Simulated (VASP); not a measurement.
# TcPt (R-3m) in VASP: single point with PBEsol+D3(BJ)

Aim: the single point of TcPt with PBEsol+D3(BJ).

Everything below comes from runs of VASP 6.6.1. Logs are shortened: lines on timing, memory, paths and dates and some standing lists are left out, and cuts for length are marked.

## 1. The cell of the first run

It takes space group R-3m (No. 166, trigonal). Conventional cell: a = 2.758 Å, b = 2.758 Å, c = 13.689 Å, α = 90.00°, β = 90.00°, γ = 120.00°. Within 3.6 Å of Tc (site symmetry -3m) lie 6 Tc at 2.76 Å and 6 Pt at 2.78 Å. Pt (site symmetry -3m) has 6 Pt at 2.76 Å and 6 Tc at 2.78 Å within 3.6 Å.

## 2. Single point, PBEsol+D3(BJ)

Contents of INCAR:

```
PREC     = Accurate       # precision mode
ENCUT    = 500            # plane-wave cutoff, eV
EDIFF    = 1E-6           # SCF threshold, eV
ISMEAR   = -1             # smearing method
SIGMA    = 0.1            # smearing width, eV
LREAL    = False          # projectors in reciprocal space
LASPH    = True           # aspherical terms in the spheres
NELM     = 120            # most SCF steps
ALGO     = Normal         # electronic algorithm
ISIF     = 2              # what is computed and relaxed
LWAVE    = False          # write WAVECAR
LCHARG   = True           # write CHGCAR
GGA      = PS             # functional
IVDW     = 12             # dispersion correction
LELF     = True           # ELF
LVHAR    = True         
NBANDS   = 18             # bands
GGA_COMPAT= False
```

Contents of KPOINTS:

```
regular mesh
0
Gamma
  11 11 11
```

Contents of POSCAR:

```
TcPt
1.0
    1.3791839400      0.7962722200      4.5628527600
   -1.3791839400      0.7962722200      4.5628527600
    0.0000000000     -1.5925444300      4.5628527600
Tc Pt
1 1
Direct
    0.5000000000      0.5000000000      0.5000000000
    0.0000000000      0.0000000000      0.0000000000
```

Potentials or basis: VASP PAW PBE potentials, release 64 (Tc_pv, Pt).

The run is started by

```console
$ cat potpaw_PBE.64/Tc_pv/POTCAR potpaw_PBE.64/Pt/POTCAR > POTCAR
$ mpirun -np 1 vasp_std > vasp.out
```

OUTCAR:

```text
PREC = Accurate
   ENCUT = 500
   EDIFF = 1E-6
   ISMEAR = -1
   LREAL = False
   LASPH = True
   NELM = 120
   ISIF = 2
   GGA = PS
   IVDW = 12
 IVDW          = 12

 ion  position               nearest neighbor table
   1  0.500  0.500  0.500-   2 2.78   2 2.78   2 2.78   2 2.78   2 2.78   2 2.78
   2  0.000  0.000  0.000-   1 2.78   1 2.78   1 2.78   1 2.78   1 2.78   1 2.78

  LATTYP: Found a trigonal (rhomboedric) cell.
 ALAT       =     4.8327862665
 COS(alpha) =     0.8371157099

  Lattice vectors:

 A1 = (   1.3791839400,   0.7962722200,   4.5628527600)
 A2 = (  -1.3791839400,   0.7962722200,   4.5628527600)
 A3 = (   0.0000000000,  -1.5925444300,   4.5628527600)

Analysis of symmetry for initial positions (statically):
=====================================================================
 Subroutine PRICEL returns:
 Original cell was already a primitive cell.

 Routine SETGRP: Setting up the symmetry group for a
 trigonal (rhombohedral) supercell.

 Subroutine GETGRP returns: Found 12 space group operations
 (whereof 12 operations were pure point group operations)
 out of a pool of 12 trial point group operations.

The static configuration has the point symmetry D_3d.

Analysis of symmetry for dynamics (positions and initial velocities):
=====================================================================
 Subroutine PRICEL returns:
 Original cell was already a primitive cell.

 Routine SETGRP: Setting up the symmetry group for a
 trigonal (rhombohedral) supercell.

 Subroutine GETGRP returns: Found 12 space group operations
 (whereof 12 operations were pure point group operations)
 out of a pool of 12 trial point group operations.

The dynamic configuration has the point symmetry D_3d.

 Subroutine INISYM returns: Found 12 space group operations
 (whereof 12 operations are pure point group operations),
 and found     1 'primitive' translations

----------------------------------------------------------------------------------------

                                     Primitive cell

  volume of cell :      30.0657

  direct lattice vectors                    reciprocal lattice vectors
     1.379183940  0.796272220  4.562852760     0.362533224  0.209308655  0.073053712
    -1.379183940  0.796272220  4.562852760    -0.362533224  0.209308655  0.073053712
[... 81 lines left out ...]
   LSORBIT =      F    spin-orbit coupling
   LASPH  =      T    aspherical Exc in radial PAW
   ENCUT  =  500.0 eV  36.75 Ry    6.06 a.u.   8.81  8.81  8.81*2*pi/ulx,y,z
   NELM   =    120;   NELMIN=  2; NELMDL= -5     # of ELM steps
   EDIFF  = 0.1E-05   stopping-criterion for ELM
   LREAL  =      F    real-space projection
   EDIFFG = 0.1E-04   stopping-criterion for IOM
   NSW    =      0    number of steps for IOM
   IBRION =     -1    ionic relax: 0-MD 1-quasi-New 2-CG
   NFREE  =      0    steps in history (QN), initial steepest desc. (CG)
   ISIF   =      2    stress and relaxation
   ISYM   =      2    0-nonsym 1-usesym 2-fastsym
   POTIM  = 0.5000    time-step for ionic-motion
   TEBEG  =    0.0;   TEEND  =   0.0 temperature during run
   PSTRESS=    0.0 pullay stress
   NELECT =      23.0000    total number of electrons
   NUPDOWN=      -1.0000    fix difference up-down
   EMIN   =  10.00;   EMAX   =-10.00  energy-range for DOS
   EFERMI =   0.00;   METHOD = LEGACY
   ISMEAR =    -1;   SIGMA  =   0.10  broadening in eV -4-tet -1-fermi 0-gaus
   EFERMI_NEDOS =   21; number of points for ismear=-14 and -15
   IALGO  =     38    algorithm
   IMIX   =      4    mixing-type and parameters
     AMIX     =   0.40;   BMIX     =  1.00
     AMIX_MAG =   1.60;   BMIX_MAG =  1.00
  volume/ion in A,a.u.               =      15.03       101.45
  Fermi-wavevector in a.u.,A,eV,Ry     =   1.497248  2.829388 30.500865  2.241750
  Thomas-Fermi vector in A             =   2.609160
   LORBIT       =      0    0 simple, 1 ext, 2 COOP (PROOUT), +10 PAW based schemes
   GGA     = PS    functional components
   LHFCALC =     F    Hartree Fock is set to
   AEXX    =    0.0000 exact exchange contribution
   IVDW    =    12    specifies the selected vdW correction
   LEPSILON=     F    determine dielectric tensor
   LRPA    =     F    only Hartree local field effects (RPA)
 non-spin polarized calculation
  energy-cutoff  :      500.00
  volume of cell :       30.07
 maximum number of plane-waves:       775
   NGX = 17   NGY = 17   NGZ = 17

 number of electron      23.0000002 magnetization

 Free energy of the ion-electron system (eV)
  ---------------------------------------------------
  ext. energy  EPLUGINS =         0.00000000
  ---------------------------------------------------
  free energy    TOTEN  =       -18.34949418 eV

  energy without entropy =      -18.28974068  energy(sigma->0) =      -18.31961743

 E-fermi :  11.7588     XC(G=0): -13.6588

 val. band max:       11.7469222478   @ k =   0.4545   0.4545   0.2727
 cond. band min:      11.7654002293   @ k =  -0.4545   0.0909   0.0909
 fundamental gap:      0.0184779815
 Fermi energy:        11.7588040833

 k-point     1 :       0.0000    0.0000    0.0000
  band No.  band energies     occupation
      1     -27.4500      2.00000
      2     -26.8211      2.00000
      3     -26.8211      2.00000
      4       2.2391      2.00000
      5       5.2018      2.00000
      6       7.7729      2.00000
[... 481 lines left out ...]
      5       6.5155      2.00000
      6       7.0241      2.00000
[... 10 lines left out ...]
     17      23.7725      0.00000
     18      25.7377      0.00000

 [... further k-points ...]

------------------------ aborting loop because EDIFF is reached ----------------------------------------

 Edisp (eV)   -1.33273

 E8    (eV) :    -0.9146

  FORCE on cell =-STRESS in cart. coord.  units (eV):
  Direction    XX          YY          ZZ          XY          YZ          ZX
  --------------------------------------------------------------------------------------
  -------------------------------------------------------------------------------------
  Total      -3.88735    -3.88735    -3.59525    -0.00000    -0.00000     0.00000
  in kB    -207.15392  -207.15392  -191.58800    -0.00000    -0.00000     0.00000
  external pressure =     -201.97 kB  Pullay stress =        0.00 kB

 VOLUME and BASIS-vectors are now :
 -----------------------------------------------------------------------------
  energy-cutoff  :      500.00
  volume of cell :       30.07
      direct lattice vectors                 reciprocal lattice vectors
     1.379183940  0.796272220  4.562852760     0.362533224  0.209308655  0.073053712
    -1.379183940  0.796272220  4.562852760    -0.362533224  0.209308655  0.073053712
     0.000000000 -1.592544430  4.562852760     0.000000000 -0.418617310  0.073053713

 POSITION                                       TOTAL-FORCE (eV/Angst)
 -----------------------------------------------------------------------------------
      0.00000      0.00000      6.84428         0.000000     -0.000000      0.000000
      0.00000      0.00000      0.00000        -0.000000      0.000000     -0.000000
 -----------------------------------------------------------------------------------
    total drift:                                0.000000     -0.000000      0.000000

  FREE ENERGIE OF THE ION-ELECTRON SYSTEM (eV)
  ---------------------------------------------------
  free  energy   TOTEN  =       -19.6822200904 eV

  energy  without entropy=      -19.6224665960  energy(sigma->0) =      -19.65234334
```

It took 2.5 min on 1 thread of AMD EPYC 7R43 (Zen 3), shared host; peak memory 0.23 GiB.

What came out:

```
Free energy                : -19.6822 eV
Pressure                   : -20.2 GPa
Band gap on the k mesh     : zero (an odd number of electrons rules out a gap without spin polarisation)
Dispersion energy per atom : -0.666 eV
```

Levels at points of the mesh, in eV from the Fermi level:
| k point | band 8 | band 9 | band 10 | band 11 | band 12 | band 13 | band 14 | band 15 | band 16 | band 17 |
| --- | --- | --- | --- | --- | --- | --- | --- | --- | --- | --- |
| (0.00, 0.00, 0.00) | -3.04 | -2.75 | -2.75 | -0.61 | -0.61 | -0.13 | 1.55 | 1.55 | 7.67 | 13.76 |

Caveat: the cell stands under tension; the PAW data sets were made with another functional, which shifts forces and pressure a little; spin-orbit coupling is left out, which moves the levels of the heavy elements.
